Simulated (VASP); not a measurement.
# NiAu (R-3m) in VASP: a series of runs

The runs below take NiAu through single point, with PBE.

Everything below comes from runs of VASP 6.6.1. Logs are shortened: lines on timing, memory, paths and dates and some standing lists are left out, and cuts for length are marked.

## 1. The cell of the first run

Symmetry: R-3m, No. 166, trigonal system. The conventional cell has a = 2.741 Å, b = 2.741 Å, c = 12.127 Å, α = 90.00°, β = 90.00°, γ = 120.00°. Ni (site symmetry -3m) is surrounded by 6 Au at 2.57 Å and 6 Ni at 2.74 Å. Au (site symmetry -3m) is surrounded by 6 Ni at 2.57 Å and 6 Au at 2.74 Å.

The cell comes from a database or a generator and needn't be the stable form of this composition.

## 2. Single point, PBE, collinear spin, typed start (Cu replaced by Ni, lengths x 0.982, strained and moved within the space group)

INCAR

```
SYSTEM = NiAu
PREC = Accurate ; ENCUT = 520
EDIFF = 1E-6 ; ISMEAR = 0
SIGMA = 0.1 ; LREAL = .FALSE.
LASPH = .TRUE. ; NELM = 150
ALGO = Normal ; ISIF = 2
LWAVE = .FALSE. ; LCHARG = .FALSE.
ISPIN = 2 ; MAGMOM = 2 0
LORBIT = 11 ; LMAXMIX = 4
GGA = PE ; NBANDS = 22
```

KPOINTS

```
regular mesh
0
G
  9 9 9
  0 0 0
```

POSCAR

```
NiAu
1.0
    1.3705989821      0.7913156912      4.0424625827
   -1.3705989821      0.7913156912      4.0424625827
    0.0000000000     -1.5826313825      4.0424625827
Ni Au
1 1
Direct
    0.5000000000      0.5000000000      0.5000000000
    0.0000000000      0.0000000000      0.0000000000
```

Potentials or basis: VASP PAW PBE potentials, release 64 (Ni, Au).

Run with:

```console
> cat potpaw_PBE.64/Ni/POTCAR potpaw_PBE.64/Au/POTCAR > POTCAR
> mpirun -np 1 vasp_std > vasp.out
```

OUTCAR:

```text
SYSTEM = NiAu
   PREC = Accurate
   ENCUT = 520
   EDIFF = 1E-6
   ISMEAR = 0
   LREAL = .FALSE.
   LASPH = .TRUE.
   NELM = 150
   ISIF = 2
   ISPIN = 2
   LORBIT = 11
   GGA = PE

 ion  position               nearest neighbor table
   1  0.500  0.500  0.500-   2 2.57   2 2.57   2 2.57   2 2.57   2 2.57   2 2.57
   2  0.000  0.000  0.000-   1 2.57   1 2.57   1 2.57   1 2.57   1 2.57   1 2.57

  LATTYP: Found a trigonal (rhomboedric) cell.
 ALAT       =     4.3412240008
 COS(alpha) =     0.8006453295

  Lattice vectors:

 A1 = (   1.3705989821,   0.7913156912,   4.0424625827)
 A2 = (  -1.3705989821,   0.7913156912,   4.0424625827)
 A3 = (   0.0000000000,  -1.5826313825,   4.0424625827)

Analysis of symmetry for initial positions (statically):
=====================================================================
 Subroutine PRICEL returns:
 Original cell was already a primitive cell.

 Routine SETGRP: Setting up the symmetry group for a
 trigonal (rhombohedral) supercell.

 Subroutine GETGRP returns: Found 12 space group operations
 (whereof 12 operations were pure point group operations)
 out of a pool of 12 trial point group operations.

The static configuration has the point symmetry D_3d.

Analysis of symmetry for dynamics (positions and initial velocities):
=====================================================================
 Subroutine PRICEL returns:
 Original cell was already a primitive cell.

 Routine SETGRP: Setting up the symmetry group for a
 trigonal (rhombohedral) supercell.

 Subroutine GETGRP returns: Found 12 space group operations
 (whereof 12 operations were pure point group operations)
 out of a pool of 12 trial point group operations.

The dynamic configuration has the point symmetry D_3d.

Analysis of structural, dynamic, and magnetic symmetry:
=====================================================================
 Subroutine PRICEL returns:
 Original cell was already a primitive cell.

 Routine SETGRP: Setting up the symmetry group for a
 trigonal (rhombohedral) supercell.

 Subroutine GETGRP returns: Found 12 space group operations
 (whereof 12 operations were pure point group operations)
 out of a pool of 12 trial point group operations.

The overall configuration has the point symmetry D_3d.

 Subroutine INISYM returns: Found 12 space group operations
 (whereof 12 operations are pure point group operations),
 and found     1 'primitive' translations

----------------------------------------------------------------------------------------

                                     Primitive cell

  volume of cell :      26.3062

  direct lattice vectors                    reciprocal lattice vectors
     1.370598982  0.791315691  4.042462583     0.364804007  0.210619691  0.082457989
    -1.370598982  0.791315691  4.042462583    -0.364804007  0.210619691  0.082457989
     0.000000000 -1.582631383  4.042462583     0.000000000 -0.421239383  0.082457989

  length of vectors
     4.341224001  4.341224001  4.341224001     0.429234129  0.429234129  0.429234129

  position of ions in fractional coordinates (direct lattice)
     0.500000000  0.500000000  0.500000000
     0.000000000  0.000000000  0.000000000

  ion indices of the primitive-cell ions
   primitive index   ion index
                 1           1
                 2           2

----------------------------------------------------------------------------------------

 KPOINTS: regular mesh

Automatic generation of k-mesh.
 Grid dimensions read from file:
 generate k-points for:    9    9    9

 Generating k-lattice:

  Cartesian coordinates                     Fractional coordinates (reciprocal lattice)
     0.040533779  0.023402188  0.009161999     0.111111111  0.000000000  0.000000000
    -0.040533779  0.023402188  0.009161999     0.000000000  0.111111111  0.000000000
     0.000000000 -0.046804376  0.009161999     0.000000000  0.000000000  0.111111111

  Length of vectors
     0.047692681  0.047692681  0.047692681

  Shift w.r.t. Gamma in fractional coordinates (k-lattice)
     0.000000000  0.000000000  0.000000000

 Subroutine IBZKPT returns following result:
 ===========================================

 Found     85 irreducible k-points:

 Following reciprocal coordinates:
            Coordinates               Weight
  0.000000  0.000000  0.000000      1.000000
  0.111111 -0.000000 -0.000000      6.000000
  0.222222 -0.000000 -0.000000      6.000000
  0.333333 -0.000000 -0.000000      6.000000
  0.444444 -0.000000 -0.000000      6.000000
  0.111111  0.111111 -0.000000      6.000000
[... 16 lines left out ...]
 -0.333333  0.333333  0.000000      6.000000
  0.444444  0.444444 -0.000000      6.000000
 [... further k-points ...]
   k-points           NKPTS =     85   k-points in BZ     NKDIM =     85   number of bands    NBANDS=     22
   number of dos      NEDOS =    301   number of ions     NIONS =      2
   total plane-waves  NPLWV =  32768
   dimension x,y,z NGX =    32 NGY =   32 NGZ =   32
   dimension x,y,z NGXF=    64 NGYF=   64 NGZF=   64
   ions per type =               1   1
   NGX,Y,Z   is equivalent  to a cutoff of  12.25, 12.25, 12.25 a.u.
   NGXF,Y,Z  is equivalent  to a cutoff of  24.51, 24.51, 24.51 a.u.
 SYSTEM =  NiAu
   PREC   = accura    normal or accurate (medium, high low for compatibility)
   ISTART =      0    job   : 0-new  1-cont  2-samecut
   ICHARG =      2    charge: 1-file 2-atom 10-const
   ISPIN  =      2    spin polarized calculation?
   LNONCOLLINEAR =      F non collinear calculations
   LSORBIT =      F    spin-orbit coupling
   LASPH  =      T    aspherical Exc in radial PAW
   ENCUT  =  520.0 eV  38.22 Ry    6.18 a.u.   8.07  8.07  8.07*2*pi/ulx,y,z
   NELM   =    150;   NELMIN=  2; NELMDL= -5     # of ELM steps
   EDIFF  = 0.1E-05   stopping-criterion for ELM
   LREAL  =      F    real-space projection
   EDIFFG = 0.1E-04   stopping-criterion for IOM
   NSW    =      0    number of steps for IOM
   IBRION =     -1    ionic relax: 0-MD 1-quasi-New 2-CG
   NFREE  =      0    steps in history (QN), initial steepest desc. (CG)
   ISIF   =      2    stress and relaxation
   ISYM   =      2    0-nonsym 1-usesym 2-fastsym
   POTIM  = 0.5000    time-step for ionic-motion
   TEBEG  =    0.0;   TEEND  =   0.0 temperature during run
   PSTRESS=    0.0 pullay stress
   NELECT =      21.0000    total number of electrons
   NUPDOWN=      -1.0000    fix difference up-down
   EMIN   =  10.00;   EMAX   =-10.00  energy-range for DOS
   EFERMI =   0.00;   METHOD = LEGACY
   ISMEAR =     0;   SIGMA  =   0.10  broadening in eV -4-tet -1-fermi 0-gaus
   EFERMI_NEDOS =   21; number of points for ismear=-14 and -15
   IALGO  =     38    algorithm
   IMIX   =      4    mixing-type and parameters
     AMIX     =   0.40;   BMIX     =  1.00
     AMIX_MAG =   1.60;   BMIX_MAG =  1.00
  volume/ion in A,a.u.               =      13.15        88.76
  Fermi-wavevector in a.u.,A,eV,Ry     =   1.518665  2.869862 31.379726  2.306345
  Thomas-Fermi vector in A             =   2.627755
   LORBIT       =     11    0 simple, 1 ext, 2 COOP (PROOUT), +10 PAW based schemes
   GGA     = PE    functional components
   LHFCALC =     F    Hartree Fock is set to
   AEXX    =    0.0000 exact exchange contribution
   IVDW    =     0    specifies the selected vdW correction
   LEPSILON=     F    determine dielectric tensor
   LRPA    =     F    only Hartree local field effects (RPA)
 spin polarized calculation
 Gauss-broadening in eV      SIGMA  =   0.10
  energy-cutoff  :      520.00
  volume of cell :       26.31
 maximum number of plane-waves:       721
   NGX = 17   NGY = 17   NGZ = 17

 number of electron      21.0000002 magnetization       0.0015203

 number of electron      21.0000002 magnetization      -0.0001264

 Free energy of the ion-electron system (eV)
  ---------------------------------------------------
  ext. energy  EPLUGINS =         0.00000000
  ---------------------------------------------------
  free energy    TOTEN  =        -8.14692419 eV

  energy without entropy =       -8.13555528  energy(sigma->0) =       -8.14123973

 E-fermi :  10.2828     XC(G=0): -13.2731

 val. band max:       10.2707554282   @ k =  -0.4444  -0.4444   0.1111
 cond. band min:      10.2962231466   @ k =  -0.4444  -0.4444   0.3333
 fundamental gap:      0.0254677184
 Fermi energy:        10.2828426607

 spin component 1

 k-point     1 :       0.0000    0.0000    0.0000
  band No.  band energies     occupation
      1       0.0702      1.00000
      2       3.2581      1.00000
      3       5.1606      1.00000
      4       5.1606      1.00000
      5       6.6311      1.00000
      6       6.6311      1.00000
[... 14 lines left out ...]
     21      34.9582      0.00000
     22      36.5059      0.00000
[... 552 lines left out ...]
  band No.  band energies     occupation
      1       2.5162      1.00000
      2       3.3527      1.00000
      3       4.8931      1.00000
      4       5.9885      1.00000
      5       8.4550      1.00000
      6       8.4860      1.00000
[... 14 lines left out ...]
     21      34.5496      0.00000
     22      37.3524      0.00000

 [... further k-points ...]

 spin component 2

 k-point     1 :       0.0000    0.0000    0.0000
  band No.  band energies     occupation
      1       0.0702      1.00000
      2       3.2581      1.00000
      3       5.1606      1.00000
      4       5.1606      1.00000
      5       6.6311      1.00000
      6       6.6311      1.00000
[... 14 lines left out ...]
     21      34.9583      0.00000
     22      36.5058      0.00000
[... 552 lines left out ...]
  band No.  band energies     occupation
      1       2.5163      1.00000
      2       3.3527      1.00000
      3       4.8930      1.00000
      4       5.9884      1.00000
      5       8.4551      1.00000
      6       8.4861      1.00000
[... 14 lines left out ...]
     21      34.5496      0.00000
     22      37.3523      0.00000

 [... further k-points ...]
[... 5 lines left out ...]
  --------------------------------------------------------------------------------------
  -------------------------------------------------------------------------------------
  Total        3.3902570      3.3902570      4.6899237      0.0000000     -0.0000000      0.0000000
  in kB      206.4836964    206.4836964    285.6399311      0.0000000     -0.0000000      0.0000000
  external PRESSURE =     232.8691079 kB  Pullay stress =       0.0000000 kB

 VOLUME and BASIS-vectors are now :
 -----------------------------------------------------------------------------
  energy-cutoff  :      520.00
  volume of cell :       26.31
      direct lattice vectors                 reciprocal lattice vectors
     1.370598982  0.791315691  4.042462583     0.364804007  0.210619691  0.082457989
    -1.370598982  0.791315691  4.042462583    -0.364804007  0.210619691  0.082457989
     0.000000000 -1.582631383  4.042462583     0.000000000 -0.421239383  0.082457989

 POSITION                                       TOTAL-FORCE (eV/Angst)
 -----------------------------------------------------------------------------------
      0.00000     -0.00000      6.06369        -0.000000      0.000000      0.000000
      0.00000      0.00000      0.00000         0.000000     -0.000000     -0.000000
 -----------------------------------------------------------------------------------
    total drift:                               -0.000000      0.000000      0.000000

  FREE ENERGIE OF THE ION-ELECTRON SYSTEM (eV)
  ---------------------------------------------------
  free  energy   TOTEN  =        -8.1469241878 eV

  energy  without entropy=       -8.1355552781  energy(sigma->0) =       -8.14123973

 total charge

# of ion       s       p       d       tot
------------------------------------------
    1        0.428   0.417   8.412   9.258
    2        0.644   0.533   8.731   9.907
--------------------------------------------------
tot          1.072   0.950  17.143  19.165

 magnetization (x)

# of ion       s       p       d       tot
------------------------------------------
    1       -0.000   0.000  -0.000  -0.000
    2        0.000   0.000  -0.000  -0.000
--------------------------------------------------
tot          0.000   0.000  -0.000  -0.000
```

Wall time 3 min (1 thread of Intel Xeon Platinum 8259CL at 2.50GHz (Skylake/Cascade Lake), shared host); peak memory 0.26 GiB.

What came out:

| Quantity | Value |
| --- | --- |
| Free energy | -8.1469 eV |
| Pressure | 23.3 GPa |
| Band gap on the k mesh | none (metal or under the smearing width) |
| Net moment | 0.00 μB per cell |
| Valence electrons inside the program's atomic spheres | Ni 9.26; Au 9.91 |

Stress tensor (GPa, compression positive):
```
20.65  0.00  0.00
 0.00 20.65  0.00
 0.00  0.00 28.56
```

Levels at points of the mesh, in eV from the Fermi level:
Spin up:
```tsv
k point	band 7	band 8	band 9	band 10	band 11	band 12	band 13	band 14	band 15	band 16
(0.00, 0.00, 0.00)	-1.72	-0.89	-0.89	-0.09	-0.09	0.29	6.82	15.04	18.55	18.57
```
Spin down:
| k point | band 8 | band 9 | band 10 | band 11 | band 12 | band 13 | band 14 | band 15 |
| --- | --- | --- | --- | --- | --- | --- | --- | --- |
| (0.00, 0.00, 0.00) | -0.89 | -0.89 | -0.09 | -0.09 | 0.29 | 6.82 | 15.04 | 18.55 |

Caveat: the starting moments collapsed, and a magnetic state may lie lower; so large a pressure means that the cell lies far from this level's equilibrium, or that cutoff or potentials fall short. Spin-orbit coupling is left out, which matters for the levels of Au.

## 3. Single point, PBE, collinear spin, typed start (Cu replaced by Ni, lengths x 0.982, strained and moved within the space group)

INCAR

```
PREC = Accurate
ENCUT = 520
EDIFF = 1E-6
ISMEAR = 0
SIGMA = 0.1
LREAL = F
LASPH = T
NELM = 150
ALGO = Normal
ISIF = 2
LWAVE = F
LCHARG = T
ISPIN = 2
MAGMOM = 0.52 0
LORBIT = 11
LMAXMIX = 4
GGA = PE
LELF = T
LVHAR = T
NBANDS = 22
```

KPOINTS

```
regular mesh
0
Gamma
  18 18 18
```

POSCAR is that of step 2.

Potentials or basis: VASP PAW PBE potentials, release 64 (Ni, Au).

Run with:

```console
> cat potpaw_PBE.64/Ni/POTCAR potpaw_PBE.64/Au/POTCAR > POTCAR
> mpirun -np 1 vasp_std > vasp.out
```

Run time: 13 min. Hardware: 1 thread of Intel Xeon Platinum 8259CL at 2.50GHz (Skylake/Cascade Lake), shared host; peak memory 0.63 GiB.

The run converged. Its results:

```yaml
Free_energy: -8.1528 eV
Pressure: 23.4 GPa
Band_gap_on_the_k_mesh: none (metal or under the smearing width)
Net_moment: 0.33 μB per cell
Site_moments: Ni +0.35; Au -0.00 μB
Valence_electrons_inside_the_program's_atomic_spheres: Ni 9.26; Au 9.91
```

Stress tensor (GPa, compression positive):
```
21.14  0.00  0.00
 0.00 21.14  0.00
 0.00  0.00 28.04
```

Levels at points of the mesh, in eV from the Fermi level:
Spin up:
| k point | band 7 | band 8 | band 9 | band 10 | band 11 | band 12 | band 13 | band 14 | band 15 | band 16 |
| --- | --- | --- | --- | --- | --- | --- | --- | --- | --- | --- |
| (0.00, 0.00, 0.00) | -1.93 | -1.11 | -1.11 | -0.32 | -0.32 | 0.25 | 6.72 | 15.00 | 18.50 | 18.50 |
| (0.50, 0.00, 0.00) | -1.97 | -1.71 | -1.27 | -0.37 | 1.47 | 2.00 | 7.05 | 8.59 | 12.90 | 14.62 |
| (0.50, 0.50, 0.00) | -1.05 | -0.60 | -0.38 | -0.26 | -0.15 | 1.70 | 4.45 | 8.75 | 10.91 | 13.45 |
| (0.50, 0.50, 0.50) | -3.16 | -1.98 | -1.55 | -1.55 | -0.96 | -0.96 | 14.15 | 15.68 | 17.02 | 20.44 |
Spin down:
```tsv
k point	band 7	band 8	band 9	band 10	band 11	band 12	band 13	band 14
(0.00, 0.00, 0.00)	-1.65	-0.79	-0.79	0.01	0.01	0.23	6.81	14.98
(0.50, 0.00, 0.00)	-1.71	-1.69	-0.95	0.05	1.72	1.99	7.15	8.58
(0.50, 0.50, 0.00)	-1.07	-0.40	-0.05	0.09	0.23	1.69	4.57	8.82
(0.50, 0.50, 0.50)	-3.15	-1.67	-1.16	-1.16	-0.65	-0.65	14.19	15.67
```

Caveat: so large a pressure means that the cell lies far from this level's equilibrium, or that cutoff or potentials fall short.
